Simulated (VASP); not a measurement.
# CeSb: magnetic orders, part 2 of 3

Wanted: the lowest of several collinear orders of CeSb. The start is a cell from a database of measured crystal structures.

VASP 6.6.1, plane waves and PAW; the level of theory is named at each step.

Still holding for the runs below: DFT+U on an f shell has many metastable occupations, and no search among them was made.

So far. Step 2 (Magnetic order, 2 atoms, start order ferro): The largest moment at the end is 0.79 μB, and the moments of the cell sum to 0.82 μB.

The database entry behind the starting cell differs from later determinations by our own check (about 0.3 % short), so it need not match the best structure at ambient conditions.

### Step 3. Magnetic order, 4 atoms, start order antiferro q=(0,1/2,1/2)

This step: PBE, DFT+U (Ce f 6 eV), spin-polarised, from moments of both signs; plane waves and PAW (Ce, Sb) (VASP 6.6.1).

System of this step: CeSb. Symmetry: Fm-3m, No. 225, cubic system. The conventional cell has a = 6.399 Å, b = 6.399 Å, c = 6.399 Å, α = 90.00°, β = 90.00°, γ = 90.00°. Ce has 6 Sb at 3.20 Å nearest. Nearest to Sb lie 6 Ce at 3.20 Å. Farther neighbours are not listed.

Input file INCAR:

```
SYSTEM = CeSb
PREC = Accurate
ENCUT = 350
EDIFF = 1E-06
NELM = 150
ISMEAR = -1
SIGMA = 0.1
LREAL = .FALSE.
ALGO = Normal
GGA = PE
NBANDS = 28
ISPIN = 2
MAGMOM = 1 -1 0 0
LDAU = .TRUE.
LDAUTYPE = 2
LDAUL = 3 -1
LDAUU = 6 0
LDAUJ = 0 0
LDAUPRINT = 1
LASPH = .TRUE.
LMAXMIX = 6
AMIX = 0.2
BMIX = 1E-04
AMIX_MAG = 0.8
BMIX_MAG = 1E-04
LORBIT = 11
LWAVE = .FALSE.
LCHARG = .TRUE.
KPAR = 4
```

Input file POSCAR:

```
CeSb
1.0
    0.0000000000      3.1995000000      3.1995000000
    6.3990000000      0.0000000000      6.3990000000
    6.3990000000      3.1995000000      3.1995000000
Ce Sb
2 2
Direct
    0.0000000000      0.0000000000      0.0000000000
    0.0000000000      0.5000000000      0.0000000000
    0.5000000000      0.0000000000      0.5000000000
    0.5000000000      0.5000000000      0.5000000000
```

Input file KPOINTS:

```
Automatic mesh
0
Gamma
12 6 12
0 0 0
```

Potentials, in the order of the species: Ce and Sb (PBE family, release 64).

On the command line:

```bash
$ mpirun -np 4 vasp_std
```

Log:

```text
[banner, memory and clock lines left out]
running    4 mpi-ranks, on    1 nodes
 distrk:  each k-point on    1 cores,    4 groups
 distr:  one band on    1 cores,    1 groups

 POSCAR found type information on POSCAR CeSb
 POSCAR found :  2 types and       4 ions
 LDA part: xc-table for (Slater+PW92), standard interpolation
 POSCAR, INCAR and KPOINTS ok, starting setup
 FFT: planning ... GRIDC
 FFT: planning ... GRID_SOFT
 FFT: planning ... GRID
 WAVECAR not read
 entering main loop
       N       E                     dE             d eps       ncg     rms          rms(c)
DAV:   1     0.324265231962E+03    0.32427E+03   -0.96117E+03 11200   0.895E+02
DAV:   2     0.277149217507E+02   -0.29655E+03   -0.28402E+03 15272   0.233E+02
DAV:   3    -0.201591797454E+02   -0.47874E+02   -0.46677E+02 15912   0.110E+02
DAV:   4    -0.223544662492E+02   -0.21953E+01   -0.21802E+01 20356   0.265E+01
DAV:   5    -0.225349500734E+02   -0.18048E+00   -0.18024E+00 19488   0.705E+00    0.123E+01
DAV:   6    -0.195388357313E+02    0.29961E+01   -0.99400E+00 17524   0.134E+01    0.468E+00
DAV:   7    -0.197084526385E+02   -0.16962E+00   -0.19450E+00 20812   0.577E+00    0.448E+00
DAV:   8    -0.197315287654E+02   -0.23076E-01   -0.79594E-01 17772   0.438E+00    0.318E+00
DAV:   9    -0.204031117532E+02   -0.67158E+00   -0.40182E+00 19040   0.485E+00    0.643E+00
DAV:  10    -0.204355707173E+02   -0.32459E-01   -0.26691E-01 20184   0.288E+00    0.576E+00
DAV:  11    -0.202744104550E+02    0.16116E+00   -0.37554E-01 18032   0.357E+00    0.369E+00
DAV:  12    -0.202017881460E+02    0.72622E-01   -0.33467E-02 19604   0.101E+00    0.321E+00
DAV:  13    -0.201481133931E+02    0.53675E-01   -0.97022E-01 19824   0.171E+00    0.274E+00
DAV:  14    -0.201704258868E+02   -0.22312E-01   -0.29582E-01 17404   0.186E+00    0.173E+00
DAV:  15    -0.201725284814E+02   -0.21026E-02   -0.22636E-01 18248   0.233E+00    0.619E-01
DAV:  16    -0.201766911577E+02   -0.41627E-02   -0.15736E-02 18032   0.660E-01    0.705E-01
DAV:  17    -0.201670172893E+02    0.96739E-02   -0.45202E-02 18532   0.458E-01    0.267E-01
DAV:  18    -0.201705803531E+02   -0.35631E-02   -0.20406E-03 18388   0.337E-01    0.119E-01
DAV:  19    -0.201714504788E+02   -0.87013E-03   -0.93420E-04 19428   0.146E-01    0.175E-01
DAV:  20    -0.201717881023E+02   -0.33762E-03   -0.75442E-04 18668   0.132E-01    0.115E-01
DAV:  21    -0.201717821541E+02    0.59483E-05   -0.81862E-04 17856   0.154E-01    0.353E-02
DAV:  22    -0.201717974131E+02   -0.15259E-04   -0.12445E-04 20392   0.568E-02    0.198E-02
DAV:  23    -0.201717814828E+02    0.15930E-04   -0.59199E-05 17720   0.411E-02    0.299E-02
DAV:  24    -0.201717939785E+02   -0.12496E-04   -0.47089E-05 17224   0.416E-02    0.111E-02
DAV:  25    -0.201717927392E+02    0.12393E-05   -0.97637E-06 17584   0.183E-02    0.912E-03
DAV:  26    -0.201717939832E+02   -0.12440E-05   -0.76368E-07 12136   0.701E-03    0.606E-03
DAV:  27    -0.201717942187E+02   -0.23551E-06   -0.93518E-07 12148   0.516E-03
   1 F= -.20171794E+02 E0= -.20011779E+02  d E =-.320030E+00  mag=     0.0000
```

Run time: 9.5 min. Hardware: 4 MPI ranks of Intel Xeon Platinum 8488C (Sapphire Rapids), shared host; peak memory 2.3 GiB.

OUTCAR, selected parts (step 3):

```text
  LATTYP: Found a simple tetragonal cell.
 ALAT       =     4.5247762928
 C/A-ratio  =     1.4142135624

 Subroutine GETGRP returns: Found 16 space group operations
 (whereof 16 operations were pure point group operations)

The static configuration has the point symmetry D_4h.

 Found    100 irreducible k-points:

   k-points           NKPTS =    100   k-points in BZ     NKDIM =    100   number of bands    NBANDS=     28

   dimension x,y,z NGX =    28 NGY =   56 NGZ =   48
   dimension x,y,z NGXF=    56 NGYF=  112 NGZF=   96

   ENCUT  =  350.0 eV  25.72 Ry    5.07 a.u.   6.90 13.80 11.95*2*pi/ulx,y,z

   NELECT =      34.0000    total number of electrons

atom =   1  type =  1  l = 3

 onsite density matrix

spin component  1

  0.1685  0.0000  0.1254  0.0000  0.0000 -0.0000  0.0000
  0.0000  0.0018  0.0000 -0.0000 -0.0000  0.0000 -0.0000
  0.1254  0.0000  0.1011  0.0000 -0.0000  0.0000 -0.0000
  0.0000 -0.0000  0.0000  0.2647 -0.0000 -0.0013  0.0000
  0.0000 -0.0000 -0.0000 -0.0000  0.1031  0.0000 -0.1265
 -0.0000  0.0000  0.0000 -0.0013  0.0000  0.0050 -0.0000
  0.0000 -0.0000 -0.0000  0.0000 -0.1265 -0.0000  0.1684

spin component  2

  0.0070 -0.0000  0.0026 -0.0000  0.0000  0.0000 -0.0000
 -0.0000  0.0015  0.0000 -0.0000 -0.0000  0.0000 -0.0000
  0.0026  0.0000  0.0063 -0.0000 -0.0000 -0.0000  0.0000
 -0.0000 -0.0000 -0.0000  0.0092 -0.0000  0.0003  0.0000
  0.0000 -0.0000 -0.0000 -0.0000  0.0057  0.0000 -0.0024
  0.0000  0.0000 -0.0000  0.0003  0.0000  0.0041 -0.0000
 -0.0000 -0.0000  0.0000  0.0000 -0.0024 -0.0000  0.0069

 occupancies and eigenvectors

  o =  0.0015  v =  0.0000  0.0000  0.0000  0.0000  0.0000  0.0000  0.0000 -0.0000 -1.0000  0.0000 -0.0000  0.0000  0.0000 -0.0000      0.0000  0.0000  0.0000  0.0000  0.0000  0.0000  0.0000  0.0000  0.0000  0.0000  0.0000  0.0000  0.0000  0.0000
  o =  0.0018  v =  0.0000 -1.0000 -0.0000 -0.0000  0.0000  0.0000  0.0000  0.0000  0.0000  0.0000  0.0000  0.0000  0.0000  0.0000      0.0000  0.0000  0.0000  0.0000  0.0000  0.0000  0.0000  0.0000  0.0000  0.0000  0.0000  0.0000  0.0000  0.0000
  o =  0.0039  v =  0.0000  0.0000  0.0000  0.0000  0.0000  0.0000  0.0000  0.0000 -0.0000 -0.0000 -0.0000  0.7906  0.0000  0.6124      0.0000  0.0000  0.0000  0.0000  0.0000  0.0000  0.0000  0.0000  0.0000  0.0000  0.0000  0.0000  0.0000  0.0000
  o =  0.0040  v =  0.0000  0.0000  0.0000  0.0000  0.0000  0.0000  0.0000 -0.6603  0.0000  0.7510 -0.0000  0.0000  0.0007 -0.0000      0.0000  0.0000  0.0000  0.0000  0.0000  0.0000  0.0000  0.0000  0.0000  0.0000  0.0000  0.0000  0.0000  0.0000
  o =  0.0040  v =  0.0000  0.0000  0.0000  0.0000  0.0000  0.0000  0.0000 -0.0005 -0.0000  0.0006  0.0622  0.0000 -0.9981  0.0000      0.0000  0.0000  0.0000  0.0000  0.0000  0.0000  0.0000  0.0000  0.0000  0.0000  0.0000  0.0000  0.0000  0.0000
  o =  0.0050  v = -0.0005  0.0000  0.0007  0.0048  0.0000  1.0000  0.0000  0.0000  0.0000  0.0000  0.0000  0.0000  0.0000  0.0000      0.0000  0.0000  0.0000  0.0000  0.0000  0.0000  0.0000  0.0000  0.0000  0.0000  0.0000  0.0000  0.0000  0.0000
  o =  0.0050  v = -0.6085 -0.0000  0.7935 -0.0000  0.0000 -0.0008  0.0000  0.0000  0.0000  0.0000  0.0000  0.0000  0.0000  0.0000      0.0000  0.0000  0.0000  0.0000  0.0000  0.0000  0.0000  0.0000  0.0000  0.0000  0.0000  0.0000  0.0000  0.0000
  o =  0.0052  v = -0.0000 -0.0000  0.0000  0.0000 -0.7906  0.0000 -0.6124  0.0000  0.0000  0.0000  0.0000  0.0000  0.0000  0.0000      0.0000  0.0000  0.0000  0.0000  0.0000  0.0000  0.0000  0.0000  0.0000  0.0000  0.0000  0.0000  0.0000  0.0000
  o =  0.0088  v =  0.0000  0.0000  0.0000  0.0000  0.0000  0.0000  0.0000 -0.0000  0.0000 -0.0000  0.0000  0.6124  0.0000 -0.7906      0.0000  0.0000  0.0000  0.0000  0.0000  0.0000  0.0000  0.0000  0.0000  0.0000  0.0000  0.0000  0.0000  0.0000
  o =  0.0093  v =  0.0000  0.0000  0.0000  0.0000  0.0000  0.0000  0.0000  0.7510 -0.0000  0.6603 -0.0000  0.0000  0.0000 -0.0000      0.0000  0.0000  0.0000  0.0000  0.0000  0.0000  0.0000  0.0000  0.0000  0.0000  0.0000  0.0000  0.0000  0.0000
  o =  0.0093  v =  0.0000  0.0000  0.0000  0.0000  0.0000  0.0000  0.0000 -0.0000  0.0000 -0.0000 -0.9981  0.0000 -0.0622 -0.0000      0.0000  0.0000  0.0000  0.0000  0.0000  0.0000  0.0000  0.0000  0.0000  0.0000  0.0000  0.0000  0.0000  0.0000
  o =  0.2647  v = -0.0000 -0.0000 -0.0000  1.0000  0.0000 -0.0048 -0.0000  0.0000  0.0000  0.0000  0.0000  0.0000  0.0000  0.0000      0.0000  0.0000  0.0000  0.0000  0.0000  0.0000  0.0000  0.0000  0.0000  0.0000  0.0000  0.0000  0.0000  0.0000
  o =  0.2647  v =  0.7935 -0.0000  0.6085  0.0000 -0.0000  0.0000  0.0000  0.0000  0.0000  0.0000  0.0000  0.0000  0.0000  0.0000      0.0000  0.0000  0.0000  0.0000  0.0000  0.0000  0.0000  0.0000  0.0000  0.0000  0.0000  0.0000  0.0000  0.0000
  o =  0.2664  v =  0.0000 -0.0000  0.0000 -0.0000  0.6124 -0.0000 -0.7906  0.0000  0.0000  0.0000  0.0000  0.0000  0.0000  0.0000      0.0000  0.0000  0.0000  0.0000  0.0000  0.0000  0.0000  0.0000  0.0000  0.0000  0.0000  0.0000  0.0000  0.0000

atom =   2  type =  1  l = 3

 onsite density matrix

spin component  1

  0.0070 -0.0000  0.0026 -0.0000  0.0000  0.0000 -0.0000
 -0.0000  0.0015  0.0000 -0.0000 -0.0000  0.0000 -0.0000
  0.0026  0.0000  0.0063 -0.0000  0.0000  0.0000 -0.0000
 -0.0000 -0.0000 -0.0000  0.0092  0.0000  0.0003  0.0000
[...]
o =  0.0050  v =  0.0000  0.0000  0.0000  0.0000  0.0000  0.0000  0.0000 -0.6085  0.0000  0.7935  0.0000  0.0000  0.0000  0.0000      0.0000  0.0000  0.0000  0.0000  0.0000  0.0000  0.0000  0.0000  0.0000  0.0000  0.0000  0.0000  0.0000  0.0000
  o =  0.0050  v =  0.0000  0.0000  0.0000  0.0000  0.0000  0.0000  0.0000  0.0000  0.0000  0.0000 -0.0048  0.0000 -1.0000  0.0000      0.0000  0.0000  0.0000  0.0000  0.0000  0.0000  0.0000  0.0000  0.0000  0.0000  0.0000  0.0000  0.0000  0.0000
  o =  0.0052  v =  0.0000  0.0000  0.0000  0.0000  0.0000  0.0000  0.0000  0.0000  0.0000 -0.0000 -0.0000  0.7906  0.0000  0.6124      0.0000  0.0000  0.0000  0.0000  0.0000  0.0000  0.0000  0.0000  0.0000  0.0000  0.0000  0.0000  0.0000  0.0000
  o =  0.0088  v = -0.0000 -0.0000 -0.0000 -0.0000  0.6124 -0.0000 -0.7906  0.0000  0.0000  0.0000  0.0000  0.0000  0.0000  0.0000      0.0000  0.0000  0.0000  0.0000  0.0000  0.0000  0.0000  0.0000  0.0000  0.0000  0.0000  0.0000  0.0000  0.0000
  o =  0.0093  v =  0.7510 -0.0000  0.6603 -0.0000  0.0000  0.0000 -0.0000  0.0000  0.0000  0.0000  0.0000  0.0000  0.0000  0.0000      0.0000  0.0000  0.0000  0.0000  0.0000  0.0000  0.0000  0.0000  0.0000  0.0000  0.0000  0.0000  0.0000  0.0000
  o =  0.0093  v = -0.0000  0.0000 -0.0000 -0.9981 -0.0000 -0.0622  0.0000  0.0000  0.0000  0.0000  0.0000  0.0000  0.0000  0.0000      0.0000  0.0000  0.0000  0.0000  0.0000  0.0000  0.0000  0.0000  0.0000  0.0000  0.0000  0.0000  0.0000  0.0000
  o =  0.2647  v =  0.0000  0.0000  0.0000  0.0000  0.0000  0.0000  0.0000  0.0000 -0.0000  0.0000 -1.0000  0.0000  0.0048 -0.0000      0.0000  0.0000  0.0000  0.0000  0.0000  0.0000  0.0000  0.0000  0.0000  0.0000  0.0000  0.0000  0.0000  0.0000
  o =  0.2647  v =  0.0000  0.0000  0.0000  0.0000  0.0000  0.0000  0.0000 -0.7935  0.0000 -0.6085 -0.0000 -0.0000 -0.0000 -0.0000      0.0000  0.0000  0.0000  0.0000  0.0000  0.0000  0.0000  0.0000  0.0000  0.0000  0.0000  0.0000  0.0000  0.0000
  o =  0.2664  v =  0.0000  0.0000  0.0000  0.0000  0.0000  0.0000  0.0000  0.0000 -0.0000 -0.0000 -0.0000 -0.6124  0.0000  0.7906      0.0000  0.0000  0.0000  0.0000  0.0000  0.0000  0.0000  0.0000  0.0000  0.0000  0.0000  0.0000  0.0000  0.0000

 E-fermi :   6.8205

 spin component 1
 k-point     1 :       0.0000    0.0000    0.0000
  band No.  band energies     occupation
    ...
     13       5.9332      0.99986
     14       5.9332      0.99986
     15       6.2736      0.99580
     16       6.3855      0.98727
     17       6.3855      0.98727
     18       7.3429      0.00536
     19       7.3429      0.00536
     20       7.3458      0.00520
     21       7.6605      0.00022
     22       7.7701      0.00008
    ...

 k-point     2 :       0.0833    0.0000    0.0000
  band No.  band energies     occupation
    ...
     13       5.8041      0.99996
     14       5.9793      0.99978
     15       6.0938      0.99930
     16       6.1707      0.99850
     17       6.3650      0.98960
     18       7.1294      0.04359
     19       7.2602      0.01217
     20       7.2690      0.01116
     21       7.5386      0.00076
     22       7.5467      0.00070
    ...

 k-point     3 :       0.1667    0.0000    0.0000
  band No.  band energies     occupation
    ...
     13       5.2228      1.00000
     14       5.4826      1.00000
     15       5.6721      0.99999
     16       5.7023      0.99999
     17       6.6881      0.78999
     18       6.9860      0.16052
     19       7.0903      0.06309
     20       7.2022      0.02153
     21       7.7236      0.00012
     22       7.7249      0.00012
    ...

 k-point     4 :       0.2500    0.0000    0.0000
  band No.  band energies     occupation
    ...
     12       4.3549      1.00000
     13       4.7087      1.00000
     14       5.1074      1.00000
     15       5.2095      1.00000
     16       5.2295      1.00000
     17       6.8462      0.43612
     18       6.9412      0.23036
     19       7.0082      0.13279
     20       7.5200      0.00092
     21       8.0432      0.00000
    ...

  Total       -0.6009642     -0.5674654     -0.5674654     -0.0000000     -0.0000000      0.0000000
  in kB       -7.3494160     -6.9397467     -6.9397467     -0.0000000     -0.0000000      0.0000000
  external PRESSURE =      -7.0763032 kB  Pullay stress =       0.0000000 kB

  energy-cutoff  :      350.00
  volume of cell :      131.01
      direct lattice vectors                 reciprocal lattice vectors
     0.000000000  3.199500000  3.199500000    -0.156274418  0.156274418  0.156274418
     6.399000000  0.000000000  6.399000000     0.000000000 -0.156274418  0.156274418
     6.399000000  3.199500000  3.199500000     0.156274418  0.156274418 -0.156274418

 POSITION                                       TOTAL-FORCE (eV/Angst)
 -----------------------------------------------------------------------------------
      0.00000      0.00000      0.00000         0.000000     -0.000000     -0.000000
      3.19950      0.00000      3.19950        -0.000000      0.000000     -0.000000
      3.19950      3.19950      3.19950        -0.000000      0.000000     -0.000000
      6.39900      3.19950      6.39900         0.000000     -0.000000      0.000000
 -----------------------------------------------------------------------------------
    total drift:                               -0.000000      0.000000      0.000000

  FREE ENERGIE OF THE ION-ELECTRON SYSTEM (eV)
  ---------------------------------------------------
  free  energy   TOTEN  =       -20.1717942187 eV

  energy  without entropy=      -19.8517638183  energy(sigma->0) =      -20.01177902

 total charge
# of ion       s       p       d       f       tot
--------------------------------------------------
    1        1.992   5.722   0.874   0.851   9.439
    2        1.992   5.722   0.874   0.851   9.439
    3        1.123   1.405   0.017   0.000   2.545
    4        1.123   1.405   0.017   0.000   2.545
--------------------------------------------------
tot          6.232  14.253   1.781   1.702  23.969

 magnetization (x)
# of ion       s       p       d       f       tot
--------------------------------------------------
    1       -0.002  -0.005   0.035   0.771   0.799
    2        0.002   0.005  -0.035  -0.771  -0.799
    3        0.001   0.010  -0.001   0.000   0.010
    4       -0.001  -0.010   0.001   0.000  -0.010
--------------------------------------------------
tot          0.000   0.000  -0.000   0.000  -0.000

[... 6 further parts left out ...]
```

The magnetic state follows from one typed start and may not be the lowest.

This step gave:

- electronic cycles: 27
- electrons: 34
- free energy (TOTEN): -20.17 eV
- energy at zero smearing: -20.01 eV
- Fermi energy: 6.821 eV

Spin moment in the PAW sphere by atom:

```
atom  spin moment in the PAW sphere (μB)
 Ce1                               0.799
 Ce2                              -0.799
 Sb3                               0.010
 Sb4                              -0.010
```

Spin density in the ac plane of the conventional cell at fractional y = 0.000, with atoms of Ce and Sb within 0.2 Å of it.

Values in e/Å³, 9 rows by 16 columns, each cell a mean:
```
 0.50  0.19  0.04  0.01  0.00  0.00  0.00  0.00  0.00  0.00  0.00  0.00  0.01  0.02  0.10  0.37
 0.04  0.01  0.00  0.00  0.00  0.00  0.00  0.00  0.00  0.00  0.00  0.00  0.00  0.00  0.00  0.03
 0.00  0.00  0.00  0.00  0.00  0.00  0.00 -0.01 -0.02 -0.01  0.00  0.00  0.00  0.00  0.00  0.00
 0.00  0.00  0.00  0.00  0.00 -0.01 -0.04 -0.22 -0.33 -0.09 -0.01 -0.01  0.00  0.00  0.00  0.00
 0.00  0.00  0.00  0.00 -0.01 -0.04 -0.24 -0.61 -0.75 -0.38 -0.09 -0.01 -0.01  0.00  0.00  0.00
 0.00  0.00  0.00  0.00  0.00  0.00 -0.01 -0.12 -0.20 -0.04  0.00  0.00  0.00  0.00  0.00  0.00
 0.01  0.00  0.00  0.00  0.00  0.00  0.00 -0.01 -0.01  0.00  0.00  0.00  0.00  0.00  0.00  0.00
 0.10  0.02  0.00  0.00  0.00  0.00  0.00  0.00  0.00  0.00  0.00  0.00  0.00  0.00  0.00  0.06
 0.65  0.30  0.07  0.01  0.01  0.00  0.00  0.00  0.00  0.00  0.00  0.00  0.01  0.03  0.18  0.51
```
Columns run along a (6.4 Å), rows up along c (6.4 Å), edges of the conventional cell, whose origin can differ from the input's. Atoms in or near the plane, at fractional coordinates: Ce at (0.00, 0.00), Ce at (0.50, 0.50), Sb at (0.50, 0.00), Sb at (0.00, 0.50).

(Part 2 of 3 ends here.)

[Lines on the potential files, build, host, timing and source positions are cut from VASP's logs without a mark.]

[Logs are printed without paths, hosts, clocks, repeated set-up lines and the standing remarks that a program may print on its own settings, such as how far it seeks lower states.]

[Hosts, paths, dates, database ids (printed as entryN), source tags and the programs' standing remarks are cut or masked in the printed files.]

[Runs that stopped without an error message from VASP are left out.]

[In band tables of VASP the shares of atoms and orbitals are scaled to a sum of 1 inside the atoms' spheres.]
